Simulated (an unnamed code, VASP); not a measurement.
**Cross-check of MoS2 between VASP and the unnamed code**

One calculation is typed for both programs; each brings its own data sets. How far apart do they land? Of the first pair: The structure shown is the start of the unnamed-code relaxation below; VASP solves that cell, so the two are compared at the walk's first step.

Main program and level: unnamed code; plane waves, with VASP 6.6.1 beside it; PBE with D3(BJ).

### 1. Starting point

The cell holds 6 atoms: 4 S and 2 Mo. Cell: a = 3.171 Å, b = 3.171 Å, c = 24.172 Å, α = 90.0°, β = 90.0°, γ = 120.0°. It derives from MoS2. As first built, before any earlier steps moved the atoms or strained the cell (in the runner's words): kind sheets cut from a layered crystal; sheets 2. Vacuum lies along c.

Structure file:

```cif
data_structure
_symmetry_space_group_name_H-M 'P 1'
_symmetry_Int_Tables_number 1
_cell_length_a 3.1710
_cell_length_b 3.1710
_cell_length_c 24.1725
_cell_angle_alpha 90.000
_cell_angle_beta 90.000
_cell_angle_gamma 120.000
_cell_volume 210.50
loop_
_atom_site_label
_atom_site_type_symbol
_atom_site_fract_x
_atom_site_fract_y
_atom_site_fract_z
_atom_site_occupancy
S1 S 0.00000 0.00000 0.68973 1
S2 S 0.66667 0.33333 0.56324 1
S3 S 0.33333 0.66667 0.43676 1
S4 S 0.00000 0.00000 0.31027 1
Mo5 Mo 0.33333 0.66667 0.62649 1
Mo6 Mo 0.66667 0.33333 0.37351 1
```

### 2. The unnamed code: relaxation, PBE with D3(BJ)

The unnamed code runs on its default PAW (the set named soft_2) files.

The two programs are compared at the cell with which this relaxation starts, whose forces are those of its first step.

input.yaml reads:

```yaml
crystal:
  lattice:
    - [3.171, 0.0, 0.0]
    - [-1.5855, 2.746166555, 0.0]
    - [0.0, 0.0, 24.172495]
  atoms:
    - { symbol: S, position: [0.0, 0.0, 0.689730001] }
    - { symbol: Mo, position: [0.333333333, 0.666666667, 0.626486667] }
    - { symbol: S, position: [0.666666667, 0.333333333, 0.563243334] }
    - { symbol: S, position: [0.333333333, 0.666666667, 0.436756666] }
    - { symbol: Mo, position: [0.666666667, 0.333333333, 0.373513333] }
    - { symbol: S, position: [0.0, 0.0, 0.310269999] }
kpoints:
  mp_grid: { grid: [12, 12, 1] }
scf:
  occupations: { method: fermi_dirac, width: 0.02 }
  n_extra_bands: 8
hamiltonian:
  xc: pbe
  pseudopotentials: { kind: paw }
  dispersion: d3bj
output:
  forces: true
  write_potential: true
  volumetric_format: []
relax:
  f_tol: 0.03
  max_steps: 45
  cell: { fix: [c, alpha, beta] }
```

Started as:

```
> dft run input.yaml --threads 2 --pin off --max-ram 4096MiB --backend cpu --events-out ev --progress --plain --runs-dir out
```

Numbers of over 12 decimals in the logs are rounded to 6 here.

The log of the run:

```text
scf.n_extra_bands = 8 over 26 filled bands (N_el = 52.0): the run solves 34 bands
Engine: dft, x86_64-unknown-linux-gnu
Pseudopotentials: kind: paw
Pseudopotential: S, paw, valence charge 6, recommended cutoff 420 eV (normal), S.paw
Pseudopotential: Mo, paw, valence charge 14, recommended cutoff 420 eV (normal), Mo.paw
Functional definition: PBE
  parameter kappa = 0.804
  parameter beta = 0.066725
  exchange = pbe_x(kappa = kappa, mu = beta*pi^2/3)
  correlation = pbe_c(beta = beta)
Crystal: 6 atoms, lattice volume = 210.496 Å³
Basis set: ecut = 420 eV, 4113 PW (Γ), exchange–correlation on 48×48×324 points (8 copies of the dense FFT grid, shifted against one another)
Bands: 34, of which v1, the nominal top of the filled ones, is band 26 counted from 1 (25 counted from 0)
Symmetry: 12 space group operations
Space group: P-3m1 (ITA 164), of the structure as read, at distance tolerance 5.9e-5 Å
k-points: 19 of 144
Non-local potential: S, projectors of the file, l = 0: 2, l = 1: 2, l = 2: 2
Non-local potential: Mo, projectors of the file, l = 0: 3, l = 1: 2, l = 2: 2, l = 3: 1
PAW form: soft (Blöchl's): semilocal exchange-correlation on the pseudo side does not see the compensation charge
PAW one-centre angular grid: S, 110 points (default); XC on 64 Gauss nodes
PAW one-centre angular grid: Mo, 590 points (default); XC on 64 Gauss nodes
Initial density: superposition of atomic densities (neutral atoms: chi_scale 0, normalization atom), corrected by the library's trained network
Initial wavefunctions: pseudopotential atomic-orbital guess
Functional: x = pbe(κ = 0.804, μ = 0.219515), c = pbe(β = 0.066725)
SCF iter   1: F=—  HF=-13526.032191 eV  |F-HF|=—  |Δ(HF+E_count)|=         —  Δρ=4.45e-3  dr2=3.33e-2  ethr=1.77e-3  ⟨swp⟩=11.4  Hψ=3754  notcnv=0
preconditioner: auto → LDOS  [metal: Δε(μ)=0.007 eV  Ē_g=8.098 eV  σ=0.020 eV  W_gap=0.09  n_scr=16 (ndim 8)  ℏωp=15.4 eV  f_vac=0.485  D(μ)=4.94/eV (n_scr^D=14)  β→1.0]
SCF iter   2: F=—  HF=-13526.028157 eV  |F-HF|=—  |Δ(HF+E_count)|=   4.03e-3  Δρ=2.11e-3  dr2=7.57e-3  ethr=6.40e-5  ⟨swp⟩=3.4  Hψ=1595  notcnv=0  defer=48
SCF iter   3: F=—  HF=-13526.025796 eV  |F-HF|=—  |Δ(HF+E_count)|=   2.36e-3  Δρ=3.48e-4  dr2=5.06e-4  ethr=1.46e-5  ⟨swp⟩=2.0  Hψ=1149  notcnv=0  defer=48
SCF iter   4: F=—  HF=-13526.025735 eV  |F-HF|=—  |Δ(HF+E_count)|=   6.07e-5  Δρ=1.06e-4  dr2=5.14e-5  ethr=9.74e-7  ⟨swp⟩=3.3  Hψ=1287  notcnv=0  defer=48
SCF iter   5: F=—  HF=-13526.025734 eV  |F-HF|=—  |Δ(HF+E_count)|=   4.16e-7  Δρ=2.58e-5  dr2=8.09e-6  ethr=9.89e-8  ⟨swp⟩=2.4  Hψ=944  notcnv=0  defer=48
SCF iter   6: F=—  HF=-13526.025735 eV  |F-HF|=—  |Δ(HF+E_count)|=   3.34e-7  Δρ=8.03e-6  dr2=5.65e-7  ethr=1.56e-8  ⟨swp⟩=2.3  Hψ=802  notcnv=0  defer=48
SCF iter   7: F=-13526.025735 eV  HF=-13526.025735 eV  |F-HF|=1.03e-8  |Δ(HF+E_count)|=   1.27e-7  Δρ=2.90e-6  dr2=3.99e-8  ethr=1.92e-10  ⟨swp⟩=11.2  Hψ=4927  notcnv=0
SCF 1 converged in 7 iterations: F = -13526.025735 eV  dr2 = 3.99e-8
  greatest PAW one-centre occupation: 0.998 electrons in one spin orbital (limit 2), on the Mo atom at site 4 (counted from 0), in its partial waves of l = 0
relax step   1: F+E_penalty+E_count = -13526.02573492 eV  Δ(F+E_penalty+E_count) = +0.000e0 eV  max|allowed force component| = 1.022e0 eV/Å  Δτ_max = 0.0000 Å  P = +2.354 GPa  Ω = 210.496 Å³  fix = [c, alpha, beta]  reactions: c +3.997 GPa  (7 SCF iters, dr2 threshold 1.00e-7 eV, accepted)
[...]
relax step   3: F+E_penalty+E_count = -13526.17732520 eV  Δ(F+E_penalty+E_count) = -5.677e-3 eV  max|allowed force component| = 2.765e-2 eV/Å  Δτ_max = 0.0394 Å  P = -0.084 GPa  Ω = 205.933 Å³  energy of the carried Pulay correction = +2.810e-4 eV  fix = [c, alpha, beta]  reactions: c -0.075 GPa  (6 SCF iters, dr2 threshold 6.00e-7 eV, accepted)
[...]
relax step   4: F+E_penalty+E_count = -13526.17789939 eV  Δ(F+E_penalty+E_count) = -5.742e-4 eV  max|allowed force component| = 1.028e-2 eV/Å  Δτ_max = 0.0205 Å  P = +0.007 GPa  Ω = 205.655 Å³  energy of the carried Pulay correction = +2.983e-4 eV  fix = [c, alpha, beta]  reactions: c +0.032 GPa  (7 SCF iters, dr2 threshold 1.95e-8 eV, accepted)
[...]
relax step   5: F+E_penalty+E_count = -13526.17761064 eV  Δ(F+E_penalty+E_count) = +2.888e-4 eV  max|allowed force component| = 1.028e-2 eV/Å  Δτ_max = 0.0000 Å  P = +0.007 GPa  Ω = 205.655 Å³  fix = [c, alpha, beta]  reactions: c +0.032 GPa  stress off target by 5.44e-3 GPa on what of the cell is left free  SCF on the basis re-selected at this cell (its energy is not comparable with the rows above)  (5 SCF iters)
basis re-selected at this cell: Δ(F+E_penalty+E_count) = +2.888e-4 eV, ΔP = -0.000 GPa vs the last step (what re-selecting the basis moved, of the pressure what is left beyond the Pulay correction that the steps carried, after the strain that the cell walked since its last selection, with what the two solves' SCF thresholds leave and, on support functions, any second-order correction that the steps lacked; it is no m [...]
SCF converged after 5 iterations
Free energy (F): -13526.177611 eV
Harris-Foulkes:  -13526.177611 eV  (|F-HF|=5.82e-11)
Internal energy: -13526.173039 eV  (E = F + TS)
E sigma→0 (E₀):  -13526.175325 eV
Entropy (-TS):   -0.004572 eV (-0.762 meV/atom)
Fermi energy:    3.320578 eV
--- Per-component energies (eV) ---
  E_band       = -714.392587
  E_kinetic    = 1312.153695
  E_local      = -37418.183507  (includes V_loc(G=0)·N_el)
  E_nonlocal   = 399.105679
  E_hartree    = 18054.468150
  E_xc         = -756.584406
  E_vxc        = -809.487286  (∫ρ·V_xc dr)
  E_paw        = -8803.219426  (= ΣΔE_a)
  E_vpaw       = -306.917533  (= ΣTr[D̂ρ^β])
  E_aug_tail   = 0.000085  (compensation charges beyond the density's cutoff)
  E_ewald      = 13688.394628
  E_disp       = -2.307938  (pairwise vdW)
  E_smearing   = -0.004572  (= −TS)
  E_closure    = -0.000000  (closes the sum)
  Σ components = -13526.177611   (vs F -13526.177611, Δ=0.00e0)
--- Forces (eV/Å), atoms counted from 1 ---
  atom   1  S     -0.00000000    -0.00000000     0.00252462
  atom   2  Mo     0.00000000    -0.00000000     0.01028419
  atom   3  S      0.00000000     0.00000000    -0.00961465
  atom   4  S     -0.00000000    -0.00000000     0.00961465
  atom   5  Mo     0.00000000     0.00000000    -0.01028419
  atom   6  S      0.00000000     0.00000000    -0.00252462
  max |Σ_I F_I| component: 1.04e-17 eV/Å
--- Stress (GPa, compression-positive) ---
       -0.005438      -0.000000      -0.000000
       -0.000000      -0.005438      -0.000000
        0.000000       0.000000       0.032018
  P = ⅓ Tr σ = 0.0070 GPa (0.070 kbar)
--- Band table (eV; the first three rows and the last of 19) ---
  k-point 0: bands = [... 22 lower, 2.4999, 2.5133, 2.5133, 2.9403, 3.2312, 3.2312, 3.3431, 3.3431, ... 4 higher]
  k-point 1: bands = [... 22 lower, 2.1005, 2.1476, 2.1485, 2.7079, 3.4516, 3.5873, 3.6512, 3.6937, ... 4 higher]
  k-point 2: bands = [... 22 lower, 1.6272, 1.6945, 2.0557, 2.4026, 3.5727, 3.9523, 3.9734, 4.1042, ... 4 higher]
  k-point 18: bands = [... 22 lower, -0.1223, -0.1223, 3.4932, 3.7831, 3.7831, 4.0077, 4.3835, 4.3835, ... 4 higher]
--- Relaxed structure (4 steps of the walk, 4 accepted, 1 SCFs on fresh bases) ---
  F+E_penalty+E_count = -13526.17761064 eV   max|allowed force component| = 1.028e-2 eV/Å   (the final SCF, on the basis selected at the relaxed cell)
  cell:  # Å, volume = 205.6548 Å³
    - [3.134320, 0, 0]
    - [-1.567160, 2.714401, 0]
    - [0, 0, 24.172495]
  atoms:
    - { symbol: S, position: [-4.0496017516405966e-19, 0, 0.689012] }
    - { symbol: Mo, position: [0.333333, 0.666667, 0.622606] }
    - { symbol: S, position: [0.666667, 0.333333, 0.556129] }
    - { symbol: S, position: [0.333333, 0.666667, 0.443871] }
    - { symbol: Mo, position: [0.666667, 0.333333, 0.377394] }
    - { symbol: S, position: [4.049601751641687e-19, 0, 0.310988] }
```

Wall time 37 s (2 threads of AMD EPYC 7571, shared host); peak memory 0.59 GiB.

In the SCF lines HF is the Harris–Foulkes energy and dr2 the Hartree energy of the density residual, in eV; the loop may stop once dr2 is under the threshold and the program's other checks hold. Hψ counts applications of the Hamiltonian.

### 3. VASP: single point, PBE with D3(BJ), start cell, pair 1

The same cell, functional, mesh and smearing now go to VASP, with its own data sets.

Lines of VASP's logs that name or quote its potential files are left out.

INCAR reads:

```
SYSTEM = MoS2
PREC = Accurate
ENCUT = 400
EDIFF = 1E-06
NELM = 120
ISMEAR = -1
SIGMA = 0.02
LREAL = .FALSE.
ALGO = Normal
GGA = PE
IVDW = 12
NBANDS = 32
LASPH = .TRUE.
LORBIT = 11
LWAVE = .FALSE.
LCHARG = .FALSE.
ISIF = 2
GGA_COMPAT = .FALSE.
KPAR = 2
```

POSCAR reads:

```
MoS2
1.0
    3.1710000000      0.0000000000      0.0000000000
   -1.5855000000      2.7461670000      0.0000000000
    0.0000000000      0.0000000000     24.1724950000
S Mo
4 2
Direct
    0.0000000000      0.0000000000      0.6897300010
    0.6666666667      0.3333333333      0.5632433474
    0.3333333333      0.6666666667      0.4367566526
    0.0000000000      0.0000000000      0.3102699990
    0.3333333333      0.6666666667      0.6264866742
    0.6666666667      0.3333333333      0.3735133258
```

KPOINTS reads:

```
Automatic mesh
0
Gamma
12 12 1
0 0 0
```

PAW data sets: S and Mo_sv (PBE family, release 64).

Started as:

```
> mpirun -np 2 vasp_std
```

The log of the run:

```text
[banner, memory and clock lines left out]
running    2 mpi-ranks, on    1 nodes
 distrk:  each k-point on    1 cores,    2 groups
 distr:  one band on    1 cores,    1 groups

 POSCAR found type information on POSCAR S Mo
 POSCAR found :  2 types and       6 ions
 LDA part: xc-table for (Slater+PW92), standard interpolation
 POSCAR, INCAR and KPOINTS ok, starting setup
 FFT: planning ... GRIDC
 FFT: planning ... GRID_SOFT
 FFT: planning ... GRID
 WAVECAR not read
 entering main loop
       N       E                     dE             d eps       ncg     rms          rms(c)
DAV:   1     0.379972989443E+03    0.37997E+03   -0.25638E+04  1536   0.115E+03
DAV:   2    -0.203570703813E+02   -0.40033E+03   -0.39293E+03  1544   0.313E+02
DAV:   3    -0.442912005692E+02   -0.23934E+02   -0.23480E+02  1568   0.702E+01
DAV:   4    -0.449452663552E+02   -0.65407E+00   -0.64952E+00  1520   0.118E+01
DAV:   5    -0.449689109520E+02   -0.23645E-01   -0.23632E-01  1600   0.210E+00    0.354E+01
DAV:   6    -0.428287015240E+02    0.21402E+01   -0.20609E+01  1304   0.256E+01    0.147E+01
DAV:   7    -0.426255581058E+02    0.20314E+00   -0.13447E+01  1344   0.193E+01    0.962E+00
DAV:   8    -0.418560205348E+02    0.76954E+00   -0.25423E+00  1448   0.918E+00    0.327E+00
DAV:   9    -0.418841827878E+02   -0.28162E-01   -0.29940E-01  1656   0.257E+00    0.153E+00
DAV:  10    -0.418629173495E+02    0.21265E-01   -0.88787E-02  1432   0.170E+00    0.316E-01
DAV:  11    -0.418628216904E+02    0.95659E-04   -0.48324E-03  1512   0.361E-01    0.148E-01
DAV:  12    -0.418626261823E+02    0.19551E-03   -0.44662E-04  1488   0.828E-02    0.103E-01
DAV:  13    -0.418625378183E+02    0.88364E-04   -0.46770E-04  1504   0.109E-01    0.286E-02
DAV:  14    -0.418625733522E+02   -0.35534E-04   -0.55539E-05  1504   0.418E-02    0.142E-02
DAV:  15    -0.418626058028E+02   -0.32451E-04   -0.32836E-05  1336   0.190E-02    0.812E-03
DAV:  16    -0.418626359129E+02   -0.30110E-04   -0.11903E-05  1256   0.985E-03    0.926E-03
DAV:  17    -0.418626598216E+02   -0.23909E-04   -0.22111E-06  1120   0.455E-03    0.646E-03
DAV:  18    -0.418626924461E+02   -0.32624E-04   -0.56914E-06  1128   0.642E-03    0.316E-03
DAV:  19    -0.418627118722E+02   -0.19426E-04   -0.81033E-07  1024   0.223E-03    0.258E-03
DAV:  20    -0.418627408047E+02   -0.28933E-04   -0.16851E-06   968   0.267E-03    0.228E-03
DAV:  21    -0.418627498332E+02   -0.90284E-05   -0.64795E-07   984   0.192E-03    0.985E-04
DAV:  22    -0.418627528806E+02   -0.30474E-05   -0.17948E-07   864   0.118E-03    0.218E-04
DAV:  23    -0.418627534087E+02   -0.52812E-06   -0.37033E-08   808   0.547E-04
   1 F= -.44091021E+02 E0= -.44087958E+02  d E =-.612604E-02
```

Hardware: 2 MPI ranks of Intel Xeon Platinum 8488C (Sapphire Rapids), shared host.

(Continued in part 2 of 2.)

[Lines on the potential files, build, host, timing and source positions are cut from VASP's logs without a mark.]

[Logs are printed without paths, hosts, clocks, repeated set-up lines and the standing remarks that a program may print on its own settings, such as how far it seeks lower states.]

[Hosts, paths, dates, database ids (printed as entryN), source tags and the programs' standing remarks are cut or masked in the printed files.]

[VASP runs that did not converge can be left out without a line of their own.]
